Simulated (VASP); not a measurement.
# Si (P6_3/mmc) in VASP: further runs

Si is run at these levels: PBE; tasks: single point.

Program: VASP 6.6.1. These are calculated values, not measurements. Logs are shortened: lines on timing, memory, paths and dates and some standing lists are left out, and cuts for length are marked.

## (1) The cell of the first run

Symmetry: P6_3/mmc, No. 194, hexagonal system. The conventional cell has a = 2.666 Å, b = 2.666 Å, c = 4.506 Å, α = 90.00°, β = 90.00°, γ = 120.00°. Within 3.5 Å of Si (site symmetry -6m2) lie 12 Si at 2.67 to 2.73 Å.

This isn't the form of Si at room conditions, which is diamond.

## (2) Single point, PBE

Contents of INCAR:

```
PREC = Accurate
ENCUT = 520
EDIFF = 1E-6
ISMEAR = 0
SIGMA = 0.1
LREAL = False
LASPH = True
NELM = 80
ALGO = Normal
ISIF = 2
LWAVE = False
LCHARG = False
GGA = PE
NBANDS = 11
```

Contents of KPOINTS:

```
Automatic mesh
0
Gamma
  9 9 4
```

Contents of POSCAR:

```
Si
1.0
    2.6655775094      0.0000000000      0.0000000000
   -1.3327887547      2.3084578389      0.0000000000
    0.0000000000      0.0000000000      4.5062692700
Si
2
Direct
    0.3333333300      0.6666666700      0.2500000000
    0.6666666700      0.3333333300      0.7500000000
```

Potentials or basis: VASP PAW PBE potentials, release 64 (Si).

Run with:

```sh
> cat potpaw_PBE.64/Si/POTCAR > POTCAR
> mpirun -np 1 vasp_std > vasp.out
```

OUTCAR:

```text
PREC = Accurate
   ENCUT = 520
   EDIFF = 1E-6
   ISMEAR = 0
   LREAL = False
   LASPH = True
   NELM = 80
   ISIF = 2
   GGA = PE

 ion  position               nearest neighbor table
   1  0.333  0.667  0.250-   2 2.73   2 2.73   2 2.73   2 2.73   2 2.73   2 2.73
   2  0.667  0.333  0.750-   1 2.73   1 2.73   1 2.73   1 2.73   1 2.73   1 2.73

  LATTYP: Found a hexagonal cell.
 ALAT       =     2.6655775094
 C/A-ratio  =     1.6905414508

  Lattice vectors:

 A1 = (   2.6655775094,   0.0000000000,   0.0000000000)
 A2 = (  -1.3327887547,   2.3084578389,   0.0000000000)
 A3 = (   0.0000000000,   0.0000000000,   4.5062692700)

Analysis of symmetry for initial positions (statically):
=====================================================================
 Subroutine PRICEL returns:
 Original cell was already a primitive cell.

 Routine SETGRP: Setting up the symmetry group for a
 hexagonal supercell.

 Subroutine GETGRP returns: Found 24 space group operations
 (whereof 12 operations were pure point group operations)
 out of a pool of 24 trial point group operations.

The static configuration has the point symmetry D_3d.
 The point group associated with its full space group is D_6h.

Analysis of symmetry for dynamics (positions and initial velocities):
=====================================================================
 Subroutine PRICEL returns:
 Original cell was already a primitive cell.

 Routine SETGRP: Setting up the symmetry group for a
 hexagonal supercell.

 Subroutine GETGRP returns: Found 24 space group operations
 (whereof 12 operations were pure point group operations)
 out of a pool of 24 trial point group operations.

The dynamic configuration has the point symmetry D_3d.
 The point group associated with its full space group is D_6h.

 Subroutine INISYM returns: Found 24 space group operations
 (whereof 12 operations are pure point group operations),
 and found     1 'primitive' translations

----------------------------------------------------------------------------------------

                                     Primitive cell

  volume of cell :      27.7288

  direct lattice vectors                    reciprocal lattice vectors
     2.665577509  0.000000000  0.000000000     0.375153225  0.216594816  0.000000000
    -1.332788755  2.308457839  0.000000000     0.000000000  0.433189631  0.000000000
     0.000000000  0.000000000  4.506269270     0.000000000  0.000000000  0.221913059

  length of vectors
     2.665577509  2.665577509  4.506269270     0.433189631  0.433189631  0.221913059

[... 85 lines left out ...]
   NFREE  =      0    steps in history (QN), initial steepest desc. (CG)
   ISIF   =      2    stress and relaxation
   ISYM   =      2    0-nonsym 1-usesym 2-fastsym
   POTIM  = 0.5000    time-step for ionic-motion
   TEBEG  =    0.0;   TEEND  =   0.0 temperature during run
   PSTRESS=    0.0 pullay stress
   NELECT =       8.0000    total number of electrons
   NUPDOWN=      -1.0000    fix difference up-down
   EMIN   =  10.00;   EMAX   =-10.00  energy-range for DOS
   EFERMI =   0.00;   METHOD = LEGACY
   ISMEAR =     0;   SIGMA  =   0.10  broadening in eV -4-tet -1-fermi 0-gaus
   EFERMI_NEDOS =   21; number of points for ismear=-14 and -15
   IALGO  =     38    algorithm
   IMIX   =      4    mixing-type and parameters
     AMIX     =   0.40;   BMIX     =  1.00
     AMIX_MAG =   1.60;   BMIX_MAG =  1.00
  volume/ion in A,a.u.               =      13.86        93.56
  Fermi-wavevector in a.u.,A,eV,Ry     =   1.081753  2.044216 15.921389  1.170189
  Thomas-Fermi vector in A             =   2.217777
   LORBIT       =      0    0 simple, 1 ext, 2 COOP (PROOUT), +10 PAW based schemes
   GGA     = PE    functional components
   LHFCALC =     F    Hartree Fock is set to
   AEXX    =    0.0000 exact exchange contribution
   IVDW    =     0    specifies the selected vdW correction
   LEPSILON=     F    determine dielectric tensor
   LRPA    =     F    only Hartree local field effects (RPA)
 non-spin polarized calculation
 Gauss-broadening in eV      SIGMA  =   0.10
  energy-cutoff  :      520.00
  volume of cell :       27.73
 maximum number of plane-waves:       771
 NGX is ok and might be reduce to    20
   NGX =  9   NGY =  9   NGZ = 17

 number of electron       8.0000001 magnetization

 Free energy of the ion-electron system (eV)
  ---------------------------------------------------
  ext. energy  EPLUGINS =         0.00000000
  ---------------------------------------------------
  free energy    TOTEN  =        -9.91545728 eV

  energy without entropy =       -9.91456805  energy(sigma->0) =       -9.91501266

 E-fermi :  10.9092     XC(G=0): -11.3683

 val. band max:       10.8470654911   @ k =   0.4444   0.1111   0.0000
 cond. band min:      11.0873903030   @ k =   0.3333   0.1111   0.2500
 fundamental gap:      0.2403248119
 Fermi energy:        10.9092210413

 k-point     1 :       0.0000    0.0000    0.0000
  band No.  band energies     occupation
      1      -4.1155      2.00000
      2       2.5086      2.00000
      3       3.3622      2.00000
      4      19.8080      0.00000
      5      19.8080      0.00000
      6      21.0765      0.00000
      7      21.0765      0.00000
      8      21.6396      0.00000
      9      21.8060      0.00000
     10      24.2187      0.00000
     11      24.9843      0.00000
[... 309 lines left out ...]
 k-point    24 :       0.3333    0.3333    0.2500
  band No.  band energies     occupation
      1       4.9549      2.00000
      2       4.9549      2.00000
      3       5.7667      2.00000
      4       8.4165      2.00000
      5       8.4165      2.00000
      6       8.9752      2.00000
      7      14.9166      0.00000
      8      14.9166      0.00000
      9      16.6298      0.00000
     10      24.6674      0.00000
     11      24.6674      0.00000

 [... further k-points ...]
[... 5 lines left out ...]
  --------------------------------------------------------------------------------------
  -------------------------------------------------------------------------------------
  Total        1.0102591      1.0102591     -0.4304254     -0.0000000     -0.0000000      0.0000000
  in kB       58.3731271     58.3731271    -24.8701296     -0.0000000     -0.0000000      0.0000000
  external PRESSURE =      30.6253749 kB  Pullay stress =       0.0000000 kB

 VOLUME and BASIS-vectors are now :
 -----------------------------------------------------------------------------
  energy-cutoff  :      520.00
  volume of cell :       27.73
      direct lattice vectors                 reciprocal lattice vectors
     2.665577509  0.000000000  0.000000000     0.375153225  0.216594816  0.000000000
    -1.332788755  2.308457839  0.000000000     0.000000000  0.433189631  0.000000000
     0.000000000  0.000000000  4.506269270     0.000000000  0.000000000  0.221913059

 POSITION                                       TOTAL-FORCE (eV/Angst)
 -----------------------------------------------------------------------------------
     -0.00000      1.53897      1.12657         0.000000     -0.000000      0.000000
      1.33279      0.76949      3.37970        -0.000000      0.000000      0.000000
 -----------------------------------------------------------------------------------
    total drift:                               -0.000000      0.000000     -0.000000

  FREE ENERGIE OF THE ION-ELECTRON SYSTEM (eV)
  ---------------------------------------------------
  free  energy   TOTEN  =        -9.9154572790 eV

  energy  without entropy=       -9.9145680496  energy(sigma->0) =       -9.91501266
```

stdout:

```text
POSCAR found type information on POSCAR Si
 POSCAR found :  1 types and       2 ions
 scaLAPACK will be used
 LDA part: xc-table for (Slater+PW92), standard interpolation
 POSCAR, INCAR and KPOINTS ok, starting setup
 FFT: planning ... GRIDC
 FFT: planning ... GRID_SOFT
 FFT: planning ... GRID
 WAVECAR not read
 entering main loop
```

It used 10 s of CPU time on 1 thread of Intel Xeon 8259CL, on a shared host.

Results:

```yaml
Free_energy: -9.9155 eV
Pressure: 3.1 GPa
Band_gap_on_the_k_mesh: zero (bands 4 and 5 overlap by 12.81 eV)
```

Levels at points of the mesh, in eV from the Fermi level:
```csv
k point,band 1,band 2,band 3,band 4,band 5,band 6,band 7,band 8
"(0.00, 0.00, 0.00)",-15.02,-8.40,-7.55,8.90,8.90,10.17,10.17,10.73
"(0.00, 0.00, 0.50)",-13.25,-13.25,0.48,0.48,10.27,10.27,10.27,10.27
```

Caveat: the cell stands under pressure.

## (3) Single point, PBE (12.64 Å³/atom)

This run uses another cell than the first one, of 12.64 Å³/atom.

Contents of INCAR:

```
SYSTEM = Si
ALGO = Normal ; EDIFF = 1E-7
ENCUT = 520 ; GGA = PE
ISIF = 2 ; ISMEAR = 0
LASPH = .TRUE. ; LCHARG = .TRUE.
LELF = .TRUE. ; LREAL = .FALSE.
LVHAR = .TRUE. ; LWAVE = .FALSE.
NBANDS = 11 ; NELM = 100
PREC = Accurate ; SIGMA = 0.1
```

Contents of KPOINTS:

```
k-points
0
G
  18 18 10
  0 0 0
```

Contents of POSCAR:

```
Si
1.0
    2.5751322948      0.0000000000      0.0000000000
   -1.2875661474      2.2301299854      0.0000000000
    0.0000000000      0.0000000000      4.4028597540
Si
2
Direct
    0.3333333333      0.6666666667      0.2500000000
    0.6666666667      0.3333333333      0.7500000000
```

Potentials or basis: VASP PAW PBE potentials, release 64 (Si).

Run with:

```sh
> cat potpaw_PBE.64/Si/POTCAR > POTCAR
> mpirun -np 1 vasp_std > vasp.out
```

Wall time 88 s (1 thread of Intel Xeon 8259CL, shared host); peak memory 0.17 GiB.

It converged, with:

| Item | Value |
| --- | --- |
| Free energy | -9.6987 eV |
| Pressure | 14.5 GPa |
| Band gap on the k mesh | zero (bands 4 and 5 overlap by 14.09 eV) |

Levels at points of the mesh, in eV from the Fermi level:
```tsv
k point	band 1	band 2	band 3	band 4	band 5	band 6	band 7	band 8
(0.00, 0.00, 0.00)	-15.75	-8.70	-8.06	10.10	10.10	11.06	11.06	11.14
(0.50, 0.00, 0.00)	-8.77	-8.39	-2.03	-1.85	-1.30	-0.40	4.27	6.41
(0.00, 0.00, 0.50)	-13.89	-13.89	0.44	0.44	11.61	11.61	11.61	11.61
(0.50, 0.00, 0.50)	-7.11	-7.11	-6.40	-6.40	5.88	5.88	6.36	6.36
```

Caveat: the cell stands under pressure.

## (4) Single point, PBE (13.07 Å³/atom)

This run uses another cell than the first one, of 13.07 Å³/atom.

Contents of INCAR:

```
SYSTEM = Si
ALGO     = Normal         ! electronic algorithm
EDIFF    = 1E-7           ! SCF threshold, eV
ENCUT    = 520            ! plane-wave cutoff, eV
GGA      = PE             ! functional
ISIF     = 2              ! what is computed and relaxed
ISMEAR   = 0              ! smearing method
LASPH    = .True.         ! aspherical terms in the spheres
LCHARG   = .True.         ! write CHGCAR
LELF     = .True.         ! ELF
LREAL    = .False.        ! projectors in reciprocal space
LVHAR    = .True.       
LWAVE    = .False.        ! write WAVECAR
NBANDS   = 11             ! bands
NELM     = 80             ! most SCF steps
PREC     = Accurate       ! precision mode
SIGMA    = 0.1            ! smearing width, eV
```

Contents of KPOINTS:

```
k-points
0
Gamma
  18 18 10
  0 0 0
```

Contents of POSCAR:

```
Si
1.0
    2.6040687875      0.0000000000      0.0000000000
   -1.3020343938      2.2551897232      0.0000000000
    0.0000000000      0.0000000000      4.4523342293
Si
2
Direct
    0.3333333333      0.6666666667      0.2500000000
    0.6666666667      0.3333333333      0.7500000000
```

Potentials or basis: VASP PAW PBE potentials, release 64 (Si).

Run with:

```sh
> cat potpaw_PBE.64/Si/POTCAR > POTCAR
> mpirun -np 1 vasp_std > vasp.out
```

OUTCAR:

```text
SYSTEM = Si
   EDIFF = 1E-7
   ENCUT = 520
   GGA = PE
   ISIF = 2
   ISMEAR = 0
   LASPH = .True.
   LREAL = .False.
   NELM = 80
   PREC = Accurate

 ion  position               nearest neighbor table
   1  0.333  0.667  0.250-   2 2.69   2 2.69   2 2.69   2 2.69   2 2.69   2 2.69
   2  0.667  0.333  0.750-   1 2.69   1 2.69   1 2.69   1 2.69   1 2.69   1 2.69

  LATTYP: Found a hexagonal cell.
 ALAT       =     2.6040687875
 C/A-ratio  =     1.7097606064

  Lattice vectors:

 A1 = (   2.6040687875,   0.0000000000,   0.0000000000)
 A2 = (  -1.3020343938,   2.2551897232,   0.0000000000)
 A3 = (   0.0000000000,   0.0000000000,   4.4523342293)

Analysis of symmetry for initial positions (statically):
=====================================================================
 Subroutine PRICEL returns:
 Original cell was already a primitive cell.

 Routine SETGRP: Setting up the symmetry group for a
 hexagonal supercell.

 Subroutine GETGRP returns: Found 24 space group operations
 (whereof 12 operations were pure point group operations)
 out of a pool of 24 trial point group operations.

The static configuration has the point symmetry D_3d.
 The point group associated with its full space group is D_6h.

Analysis of symmetry for dynamics (positions and initial velocities):
=====================================================================
 Subroutine PRICEL returns:
 Original cell was already a primitive cell.

 Routine SETGRP: Setting up the symmetry group for a
 hexagonal supercell.

 Subroutine GETGRP returns: Found 24 space group operations
 (whereof 12 operations were pure point group operations)
 out of a pool of 24 trial point group operations.

The dynamic configuration has the point symmetry D_3d.
 The point group associated with its full space group is D_6h.

 Subroutine INISYM returns: Found 24 space group operations
 (whereof 12 operations are pure point group operations),
 and found     1 'primitive' translations

----------------------------------------------------------------------------------------
[... 117 lines left out ...]
   LORBIT       =      0    0 simple, 1 ext, 2 COOP (PROOUT), +10 PAW based schemes
   GGA     = PE    functional components
   LHFCALC =     F    Hartree Fock is set to
   AEXX    =    0.0000 exact exchange contribution
   IVDW    =     0    specifies the selected vdW correction
   LEPSILON=     F    determine dielectric tensor
   LRPA    =     F    only Hartree local field effects (RPA)
 non-spin polarized calculation
 Gauss-broadening in eV      SIGMA  =   0.10
  energy-cutoff  :      520.00
  volume of cell :       26.15
 maximum number of plane-waves:       726
 NGX is ok and might be reduce to    20
   NGX =  9   NGY =  9   NGZ = 17

 number of electron       8.0000000 magnetization

 Free energy of the ion-electron system (eV)
  ---------------------------------------------------
  ext. energy  EPLUGINS =         0.00000000
  ---------------------------------------------------
  free energy    TOTEN  =        -9.76444236 eV

  energy without entropy =       -9.76039226  energy(sigma->0) =       -9.76241731

 E-fermi :  11.5512     XC(G=0): -11.6085

 val. band max:       11.5436471354   @ k =   0.4444   0.1111   0.1000
 cond. band min:      11.5772088105   @ k =   0.2222   0.1667   0.0000
 fundamental gap:      0.0335616751
 Fermi energy:        11.5512229850

 k-point     1 :       0.0000    0.0000    0.0000
  band No.  band energies     occupation
      1      -3.8668      2.00000
      2       2.9675      2.00000
      3       3.7254      2.00000
      4      21.3529      0.00000
      5      21.3529      0.00000
      6      22.4171      0.00000
      7      22.4171      0.00000
      8      22.5874      0.00000
      9      22.8077      0.00000
     10      25.8196      0.00000
     11      26.6047      0.00000
[... 309 lines left out ...]
 k-point    24 :       0.3889    0.1111    0.0000
  band No.  band energies     occupation
      1       1.9505      2.00000
      2       5.0255      2.00000
      3       8.6719      2.00000
      4       9.1790      2.00000
      5      11.5423      1.10060
      6      12.4969      0.00000
      7      12.7232      0.00000
      8      18.6405      0.00000
      9      20.1136      0.00000
     10      21.4451      0.00000
     11      26.7819      0.00000

 [... further k-points ...]
[... 5 lines left out ...]
  --------------------------------------------------------------------------------------
  -------------------------------------------------------------------------------------
  Total        1.6435393      1.6435393      1.6296517     -0.0000000      0.0000000      0.0000000
  in kB      100.7087928    100.7087928     99.8578193     -0.0000000      0.0000000      0.0000000
  external PRESSURE =     100.4251350 kB  Pullay stress =       0.0000000 kB

 VOLUME and BASIS-vectors are now :
 -----------------------------------------------------------------------------
  energy-cutoff  :      520.00
  volume of cell :       26.15
      direct lattice vectors                 reciprocal lattice vectors
     2.604068788  0.000000000  0.000000000     0.384014433  0.221710837  0.000000000
    -1.302034394  2.255189723  0.000000000     0.000000000  0.443421673  0.000000000
     0.000000000  0.000000000  4.452334229     0.000000000  0.000000000  0.224601287

 POSITION                                       TOTAL-FORCE (eV/Angst)
 -----------------------------------------------------------------------------------
     -0.00000      1.50346      1.11308        -0.000000      0.000000      0.000000
      1.30203      0.75173      3.33925         0.000000      0.000000      0.000000
 -----------------------------------------------------------------------------------
    total drift:                               -0.000000      0.000000     -0.000000

  FREE ENERGIE OF THE ION-ELECTRON SYSTEM (eV)
  ---------------------------------------------------
  free  energy   TOTEN  =        -9.7644423623 eV

  energy  without entropy=       -9.7603922569  energy(sigma->0) =       -9.76241731
```

Run time: 1.8 min. Hardware: 1 thread of Intel Xeon 8259CL, shared host; peak memory 0.17 GiB.

What came out:

| Item | Value |
| --- | --- |
| Free energy | -9.7644 eV |
| Pressure | 10.0 GPa |
| Band gap on the k mesh | zero (bands 4 and 5 overlap by 13.79 eV) |

Caveat: the cell stands under pressure.

## (5) The runs side by side

```csv
cell,k mesh,gap on the mesh (eV),pressure (GPa)
"a = 2.666, b = 2.666, c = 4.506 Å, angles 90.0, 90.0, 120.0°, 2 atoms",9 × 9 × 4,none,3.1
"a = 2.575, b = 2.575, c = 4.403 Å, angles 90.0, 90.0, 120.0°, 2 atoms",18 × 18 × 10,none,14.5
"a = 2.604, b = 2.604, c = 4.452 Å, angles 90.0, 90.0, 120.0°, 2 atoms",18 × 18 × 10,none,10.0
```

Alike in all rows: task single point; level PBE; potentials or basis VASP PAW PBE potentials, release 64 (Si); no spin polarisation; cutoff (eV) 520; smearing gaussian 0.1 eV.

Caveats: the cell stands under pressure.

Total energies depend on the potentials used, so only differences within one code and one set of settings carry meaning.
